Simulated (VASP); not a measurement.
# PbSe (Clausthalite) with r2SCAN: from relaxation to properties, part 2 of 4

Wanted: the relaxed cell of PbSe (Clausthalite) and its properties. Left out of this account: 1 further run (relaxation: a spoilt try). The start is a cell from a database of measured crystal structures.

VASP 6.6.1; r2SCAN; plane waves and PAW (Pb_d, Se).

So far, gap on the k-mesh (eV): step 2 (full relaxation (r2SCAN)) 0.667; step 3 (second relaxation) 0.667. The relaxed cell has a = 6.175 Å (conventional setting).

### 4. Single point with fields (r2SCAN)

A single point on the relaxed cell gives a clean self-consistent state, with density, ELF and potential written out.

File INCAR:

```
SYSTEM = PbSe
PREC = Accurate
ENCUT = 400
EDIFF = 1E-06
NELM = 100
ISMEAR = 0
SIGMA = 0.05
LREAL = .FALSE.
ALGO = Normal
METAGGA = R2SCAN
LASPH = .TRUE.
NBANDS = 16
LORBIT = 11
LWAVE = .FALSE.
LCHARG = .TRUE.
ISIF = 2
LELF = .TRUE.
LVHAR = .TRUE.
```

File POSCAR:

```
PbSe
1.0
    0.0000000000      3.0873736665      3.0873736665
    3.0873736665      0.0000000000      3.0873736665
    3.0873736665      3.0873736665      0.0000000000
Pb Se
1 1
Direct
    0.0000000000      0.0000000000      0.0000000000
    0.5000000000      0.5000000000      0.5000000000
```

File KPOINTS:

```
Automatic mesh
0
Gamma
6 6 6
0 0 0
```

The projector-augmented-wave data sets are Pb_d and Se (PBE family, release 64).

Run with:

```
mpirun -np 2 vasp_std
```

Output:

```text
[banner, memory and clock lines left out]
running    2 mpi-ranks, on    1 nodes
 distrk:  each k-point on    2 cores,    1 groups
 distr:  one band on    1 cores,    2 groups

 POSCAR found type information on POSCAR PbSe
 POSCAR found :  2 types and       2 ions
 [... a notice as in an earlier step ...]

 LDA part: xc-table for (None), standard interpolation
 POSCAR, INCAR and KPOINTS ok, starting setup
 FFT: planning ... GRIDC
 FFT: planning ... GRID_SOFT
 FFT: planning ... GRID
 WAVECAR not read
 entering main loop
       N       E                     dE             d eps       ncg     rms          rms(c)
DAV:   1     0.838201545132E+02    0.83820E+02   -0.86002E+03   512   0.106E+03
DAV:   2    -0.661116495102E+02   -0.14993E+03   -0.14587E+03   560   0.307E+02
[... 2 cycles as in an earlier step ...]
DAV:   5    -0.766935512947E+02   -0.71442E-02   -0.71441E-02   728   0.239E+00    0.295E+00
DAV:   6    -0.719388549210E+02    0.47547E+01   -0.19973E+00   592   0.248E+01    0.218E+00
DAV:   7    -0.719239579399E+02    0.14897E-01   -0.23690E-01   648   0.412E+00    0.112E+00
DAV:   8    -0.719354008571E+02   -0.11443E-01   -0.15366E-02   664   0.154E+00    0.527E-01
[... 3 cycles as in an earlier step ...]
DAV:  12    -0.719395608914E+02    0.32137E-04   -0.93914E-05   664   0.146E-01    0.687E-03
DAV:  13    -0.719395610350E+02   -0.14359E-06   -0.82455E-06   728   0.358E-02
   1 F= -.71939561E+02 E0= -.71939561E+02  d E =-.927736E-11
```

Wall time 35 s (2 MPI ranks of AMD EPYC 7R43, shared host); peak memory 0.19 GiB; 68 s of CPU time.

Parts of OUTCAR (step 4):

```text
The static configuration has the point symmetry O_h .

 Found     16 irreducible k-points:

   NELECT =      20.0000    total number of electrons

 E-fermi :   4.7832

  Total        0.0025549      0.0025549      0.0025549      0.0000000      0.0000000     -0.0000000
  in kB        0.0695477      0.0695477      0.0695477      0.0000000      0.0000000     -0.0000000
  external PRESSURE =       0.0695477 kB  Pullay stress =       0.0000000 kB

 POSITION                                       TOTAL-FORCE (eV/Angst)
 -----------------------------------------------------------------------------------
      0.00000      0.00000      0.00000         0.000000      0.000000     -0.000000
      3.08737      3.08737      3.08737         0.000000      0.000000      0.000000
 -----------------------------------------------------------------------------------
    total drift:                               -0.000000      0.000000      0.000000

  FREE ENERGIE OF THE ION-ELECTRON SYSTEM (eV)
  ---------------------------------------------------
  free  energy   TOTEN  =       -71.9395610350 eV

  energy  without entropy=      -71.9395610350  energy(sigma->0) =      -71.93956103

[... 16 parts as in an earlier step ...]
```

This step gave:

| Quantity | Value |
| --- | --- |
| SCF cycles | 13 |

Valence electrons inside each PAW sphere by angular momentum. Sphere charges, by row:

```csv
atom,s (e),p (e),d (e),tot (e)
Pb1,1.476,0.502,9.833,11.81
Se2,1.46,2.386,0.016,3.862
```

ELF in the ac plane of the conventional cell at fractional y = 0.000, with atoms of Pb and Se within 0.2 Å of it. It is the smooth field of the valence electrons, not physical close to the nuclei.

Ten even steps from '0' (0.05) to '9' (0.85), each cell a mean:
```
12533898689952431
34422799999841353
44211489998620234
22100135554200012
54310012221000245
99741124443202689
99962244345314899
79973352124425998
58983342413425996
89972353224425998
99961245454213899
87630023332101478
33100012332100123
32100367876410123
45311699999731245
23523799899942442
32433898579952431
```
Columns run along a (6.2 Å), rows up along c (6.2 Å), edges of the conventional cell, whose origin can differ from the input's. Atoms in or near the plane, at fractional coordinates: Pb at (0.00, 0.00), Pb at (0.50, 0.50), Se at (0.50, 0.00), Se at (0.00, 0.50).

Electrostatic potential energy in the ac plane of the conventional cell at fractional y = 0.000, with atoms of Pb and Se within 0.2 Å of it. With pseudopotentials it is smooth inside the atoms' cores, unlike the true potential.

Values in eV, 9 rows by 16 columns, each cell a mean:
```
-73 -57 -21  -2   1  -3 -27 -41 -39 -37 -10   1   0 -10 -42 -69
-14  -8  -1   2   3   2   0  -5  -6  -2   1   3   2   0  -5 -12
 -1   0   2   3   3   1  -1  -4  -5  -2   0   2   3   3   1  -1
-37 -27  -6   1   1  -6 -31 -55 -60 -43 -14  -1   2  -1 -18 -35
-28 -45 -17   0  -1 -15 -56 -80 -81 -71 -30  -3   0  -6 -38 -37
-28 -17  -2   2   1  -4 -20 -40 -45 -29  -9   0   2   0 -10 -25
  0   1   2   3   3   2   1  -1  -1   0   1   3   3   3   1   0
-27 -16  -4   1   2   2  -3 -13 -16  -7   0   2   2  -1 -10 -23
-79 -66 -27  -3   1  -5 -34 -40 -34 -43 -14   0   0 -13 -51 -76
```
Columns run along a (6.2 Å; values clipped at the 3rd and 97th percentile), rows up along c (6.2 Å), edges of the conventional cell, whose origin can differ from the input's. Atoms in or near the plane, at fractional coordinates: Pb at (0.00, 0.00), Pb at (0.50, 0.50), Se at (0.50, 0.00), Se at (0.00, 0.50).

Valence density in the ac plane of the conventional cell at fractional y = 0.000, with atoms of Pb and Se within 0.2 Å of it. It is the smooth field of the valence electrons, not physical close to the nuclei.

Values in e/Å³, 9 rows by 16 columns, each cell a mean:
```
4.9 2.8 0.8 0.2 0.2 0.4 0.7 0.6 0.5 0.7 0.5 0.2 0.2 0.5 1.8 4.2
0.6 0.4 0.2 0.1 0.1 0.1 0.3 0.4 0.4 0.3 0.2 0.1 0.1 0.1 0.3 0.5
0.3 0.2 0.1 0.1 0.1 0.1 0.2 0.3 0.3 0.2 0.1 0.1 0.1 0.1 0.2 0.3
0.7 0.7 0.4 0.2 0.1 0.3 1.2 2.8 3.3 1.9 0.6 0.2 0.2 0.3 0.6 0.7
0.1 0.7 0.7 0.3 0.2 0.6 2.6 6.0 7.0 4.0 1.2 0.3 0.2 0.5 0.8 0.4
0.7 0.6 0.4 0.2 0.1 0.2 0.8 1.8 2.1 1.2 0.4 0.1 0.1 0.3 0.5 0.7
0.3 0.2 0.1 0.1 0.1 0.1 0.1 0.2 0.2 0.2 0.1 0.1 0.1 0.1 0.2 0.2
1.1 0.7 0.3 0.1 0.1 0.2 0.4 0.6 0.6 0.5 0.3 0.1 0.1 0.2 0.5 1.0
6.1 3.5 1.0 0.3 0.2 0.4 0.8 0.5 0.3 0.7 0.6 0.3 0.2 0.5 2.3 5.3
```
Columns run along a (6.2 Å), rows up along c (6.2 Å), edges of the conventional cell, whose origin can differ from the input's. Atoms in or near the plane, at fractional coordinates: Pb at (0.00, 0.00), Pb at (0.50, 0.50), Se at (0.50, 0.00), Se at (0.00, 0.50).

In this run the pressure is 0.01 GPa, small enough to go on.

### 5. Bands along the symmetry lines (r2SCAN)

Levels along the symmetry lines show where the bands peak and cross; KPOINTS_OPT computes them in the converged potential.

File INCAR:

```
SYSTEM = PbSe
PREC = Accurate
ENCUT = 400
EDIFF = 1E-06
NELM = 100
ISMEAR = 0
SIGMA = 0.05
LREAL = .FALSE.
ALGO = Normal
METAGGA = R2SCAN
LASPH = .TRUE.
NBANDS = 22
LORBIT = 11
LWAVE = .FALSE.
LCHARG = .FALSE.
KPAR = 2
```

POSCAR is that of step 4.

KPOINTS is that of step 4.

File KPOINTS_OPT:

```
Line mode
16
Line-mode
Reciprocal
  0.00000000   0.00000000   0.00000000 GAMMA
  0.50000000   0.00000000   0.50000000 X

  0.50000000   0.00000000   0.50000000 X
  0.50000000   0.25000000   0.75000000 W

  0.50000000   0.25000000   0.75000000 W
  0.37500000   0.37500000   0.75000000 K

  0.37500000   0.37500000   0.75000000 K
  0.00000000   0.00000000   0.00000000 GAMMA

  0.00000000   0.00000000   0.00000000 GAMMA
  0.50000000   0.50000000   0.50000000 L

  0.50000000   0.50000000   0.50000000 L
  0.62500000   0.25000000   0.62500000 U

  0.62500000   0.25000000   0.62500000 U
  0.50000000   0.25000000   0.75000000 W

  0.50000000   0.25000000   0.75000000 W
  0.50000000   0.50000000   0.50000000 L

  0.50000000   0.50000000   0.50000000 L
  0.37500000   0.37500000   0.75000000 K

  0.62500000   0.25000000   0.62500000 U
  0.50000000   0.00000000   0.50000000 X
```

Run with:

```
mpirun -np 2 vasp_std
```

Output:

```text
[... set-up lines as in an earlier step ...]
 entering main loop
       N       E                     dE             d eps       ncg     rms          rms(c)
DAV:   1     0.972921187841E+02    0.97292E+02   -0.79868E+03   704   0.790E+02
DAV:   2    -0.634421846303E+02   -0.16073E+03   -0.15134E+03   758   0.259E+02
DAV:   3    -0.763621513641E+02   -0.12920E+02   -0.12798E+02   880   0.790E+01
DAV:   4    -0.766826939608E+02   -0.32054E+00   -0.32036E+00   826   0.126E+01
DAV:   5    -0.766937303525E+02   -0.11036E-01   -0.11036E-01  1002   0.239E+00    0.294E+00
DAV:   6    -0.719380472177E+02    0.47557E+01   -0.15931E+00   854   0.180E+01    0.210E+00
DAV:   7    -0.719245438886E+02    0.13503E-01   -0.21637E-01   836   0.314E+00    0.113E+00
DAV:   8    -0.719353989985E+02   -0.10855E-01   -0.13563E-02   838   0.110E+00    0.572E-01
DAV:   9    -0.719397223939E+02   -0.43234E-02   -0.75619E-03   770   0.784E-01    0.194E-01
DAV:  10    -0.719395821066E+02    0.14029E-03   -0.20245E-04   968   0.144E-01    0.127E-01
DAV:  11    -0.719396077285E+02   -0.25622E-04   -0.86907E-04   952   0.315E-01    0.518E-02
DAV:  12    -0.719395606534E+02    0.47075E-04   -0.12482E-04   952   0.125E-01    0.120E-02
DAV:  13    -0.719395608065E+02   -0.15304E-06   -0.94163E-06  1020   0.286E-02
   1 F= -.71939561E+02 E0= -.71939561E+02  d E =-.214434E-19
 Start KPOINTS_OPT (optional k-point list driver)
k-point batch [1-16\160]
       N       E                     dE             ncg
DAV:   1     0.603578314847E+03   -0.39894E+04      704
DAV:   2    -0.202547072379E+04   -0.26290E+04      798
DAV:   3    -0.221611264112E+04   -0.19064E+03      814
DAV:   4    -0.222068255465E+04   -0.45699E+01      868
DAV:   5    -0.222086040512E+04   -0.17785E+00      950
DAV:   6    -0.222086845277E+04   -0.80476E-02      994
DAV:   7    -0.222086856617E+04   -0.11340E-03      958
DAV:   8    -0.222086856768E+04   -0.15150E-05      734
DAV:   9    -0.222086856783E+04   -0.14674E-06      594
[...]
k-point batch [145-160\160]
       N       E                     dE             ncg
DAV:   1     0.378810496331E+03   -0.91141E+04      724
DAV:   2    -0.211605396012E+04   -0.24949E+04      772
DAV:   3    -0.230730080196E+04   -0.19125E+03      936
DAV:   4    -0.231170696251E+04   -0.44062E+01      830
DAV:   5    -0.231186397118E+04   -0.15701E+00     1004
DAV:   6    -0.231187082209E+04   -0.68509E-02      940
DAV:   7    -0.231187091177E+04   -0.89683E-04     1042
DAV:   8    -0.231187091276E+04   -0.99071E-06      748
```

Wall time 3.1 min (2 MPI ranks); peak memory 0.27 GiB; 6.2 min of CPU time.

Parts of OUTCAR (step 5):

```text
   k-points           NKPTS =     16   k-points in BZ     NKDIM =     16   number of bands    NBANDS=     22

   NELECT =      20.0000    total number of electrons

 E-fermi :   4.8789

 k-point     1 :       0.0000    0.0000    0.0000
  band No.  band energies     occupation
    ...
      6      -9.3304      2.00000
      7      -1.8052      2.00000
      8       2.6879      2.00000
      9       2.6879      2.00000
     10       2.6879      2.00000
     11       9.5731      0.00000
     12       9.5731      0.00000
     13       9.5731      0.00000
     14      11.6080      0.00000
     15      11.6080      0.00000
    ...

  Total        0.0065145      0.0065145      0.0065145     -0.0000000      0.0000000     -0.0000000
  in kB        0.1773345      0.1773345      0.1773345     -0.0000000      0.0000000     -0.0000000
  external PRESSURE =       0.1773345 kB  Pullay stress =       0.0000000 kB

 POSITION                                       TOTAL-FORCE (eV/Angst)
 -----------------------------------------------------------------------------------
      0.00000      0.00000      0.00000         0.000000     -0.000000      0.000000
      3.08737      3.08737      3.08737        -0.000000      0.000000     -0.000000
 -----------------------------------------------------------------------------------
    total drift:                               -0.000000      0.000000      0.000000

  FREE ENERGIE OF THE ION-ELECTRON SYSTEM (eV)
  ---------------------------------------------------
  free  energy   TOTEN  =       -71.9395608065 eV

  energy  without entropy=      -71.9395608065  energy(sigma->0) =      -71.93956081

[... 8 parts as in an earlier step ...]

[... 8 further parts left out ...]
```

Spin-orbit coupling is off here; with elements this heavy it splits and shifts levels by tenths of an eV or more.

Numbers from this step:

```
bands                             : 22
Fermi energy                      : 4.879 eV
pressure                          : 0.01773 GPa
least gap on mesh and path        : 0.6668 eV
least direct gap on mesh and path : 0.6668 eV
valence top at k                  : 0.5, 0.5, 0.5
least direct gap at k             : 0.5, 0.5, 0.5
```

Electronic bands along the path, in eV, zero at the valence-band top; v1 is the highest filled band, c1 the lowest empty one:

```csv
point,v4,v3,v2,v1,c1,c2,c3,c4
Γ,-6.38,-1.88,-1.88,-1.88,5.00,5.00,5.00,7.04
0.47 of the way,-7.40,-2.52,-2.52,-1.32,2.44,5.01,5.01,5.14
X,-7.48,-4.91,-3.20,-3.20,4.15,5.91,5.91,6.38
0.47 of the way,-7.80,-4.73,-3.48,-2.32,4.29,4.49,6.09,6.41
W,-8.11,-4.17,-4.17,-0.81,2.21,5.31,5.31,8.16
0.47 of the way,-8.12,-4.41,-3.62,-1.32,2.74,4.84,5.63,7.07
K,-8.13,-4.51,-2.70,-2.34,3.70,4.28,5.77,6.28
0.47 of the way,-8.01,-2.98,-1.40,-0.40,1.50,2.39,4.57,7.73
Γ,-6.38,-1.88,-1.88,-1.88,5.00,5.00,5.00,7.04
0.53 of the way,-7.79,-1.70,-1.70,-0.92,2.29,3.07,3.07,7.10
L,-8.89,-1.48,-1.48,0.00,0.67,1.99,1.99,9.07
0.53 of the way,-8.61,-3.26,-2.07,-1.39,2.24,2.97,4.34,7.82
U,-8.13,-4.51,-2.70,-2.34,3.70,4.28,5.77,6.28
0.47 of the way,-8.12,-4.43,-3.51,-1.45,2.88,4.76,5.66,6.91
W,-8.11,-4.17,-4.17,-0.81,2.21,5.31,5.31,8.16
0.53 of the way,-8.60,-3.07,-2.67,-0.82,1.67,3.52,4.21,8.14
L,-8.89,-1.48,-1.48,0.00,0.67,1.99,1.99,9.07
0.53 of the way,-8.61,-3.26,-2.07,-1.39,2.24,2.97,4.34,7.82
K,-8.13,-4.51,-2.70,-2.34,3.70,4.28,5.77,6.28
jump to U,-8.13,-4.51,-2.70,-2.34,3.70,4.28,5.77,6.28
0.47 of the way,-7.73,-4.79,-3.05,-2.92,4.27,5.32,5.67,6.19
X,-7.48,-4.91,-3.20,-3.20,4.15,5.91,5.91,6.38
```

Of the projections kept (Pb, Se), the largest for each band there; the rest of the weight can lie on other orbitals:

```csv
point,v4,v3,v2,v1,c1,c2,c3,c4
Γ,Pb 0.70,Se 0.86,Se 0.87,Se 0.87,Pb 0.84,Pb 0.84,Pb 0.84,Se 0.53
X,Pb 0.93,Se 0.67,Se 0.76,Se 0.76,Pb 0.55,Pb 0.61,Pb 0.61,Se 0.64
W,Pb 0.95,Se 0.70,Se 0.70,Se 0.82,Pb 0.87,Se 0.67,Se 0.67,Pb 0.75
K,Pb 0.93,Se 0.68,Se 0.79,Se 0.62,Se 0.52,Pb 0.66,Se 0.65,Pb 0.75
Γ,Pb 0.70,Se 0.86,Se 0.87,Se 0.87,Pb 0.84,Pb 0.84,Pb 0.84,Se 0.53
L,Pb 0.89,Se 0.95,Se 0.95,Se 0.62,Pb 0.71,Pb 0.92,Pb 0.92,Se 0.72
```

The electronic bands as a text plot (rows in eV, shown from -8.0 to 6.7 only):

```
    6.4 | +      +++    +                     ++             + ++
    5.8 |  +   ++++ ++ +++                    ++++           ++++
    5.1 |+++++++     +++  ++     ++          +   ++++       +
    4.5 |+    ++   ++   +   ++++++ ++          ++   +      +  ++
    3.9 |       +++      +      +   ++      + ++     +       ++ +
    3.3 | +   +     +   +++    +     ++      ++ +    ++   + ++
    2.7 |  + +       + +  +++ ++       +   +++   +    ++ ++++
    2.1 |   +         +    + ++       + +++++     +++  +++ +
    1.5 |                   ++         +   +         ++   +
    0.9 |                               +++            +++
    0.3 |                                *              *
   -0.4 |                    *         ** **           * *
   -1.0 |  **        **    ** **     **     *    ******   *
   -1.6 |**  *      *  *  ****************** *  *      ******
   -2.2 |**** *         ***    ***         *****      **  ****
   -2.8 |    ***  **    *    **             * **     **      ***
   -3.4 |      *****   *   **                   *   *      *    *
   -4.0 |           ***   *                  **  ***        *
   -4.6 |       ****** ***                     **            ****
   -5.2 |
   -5.9 |
   -6.5 |**                     ****
   -7.1 |  **                  *    **
   -7.7 |    ********         *       *                       ***
         Γ       X    W  K        Γ      L     U  W     L   K|U X
```

The path finds the gap of the mesh within 0.02 eV, so the mesh comes close to both band edges.

(Continued in part 3 of 4.)

[Lines on the potential files, build, host, timing and source positions are cut from VASP's logs without a mark.]

[Logs are printed without paths, hosts, clocks, repeated set-up lines and the standing remarks that a program may print on its own settings, such as how far it seeks lower states.]

[Hosts, paths, dates, database ids (printed as entryN), source tags and the programs' standing remarks are cut or masked in the printed files.]

[A measured line is paired with the nearest computed mode of its activity, which favours agreement.]

[In band tables of VASP the shares of atoms and orbitals are scaled to a sum of 1 inside the atoms' spheres.]
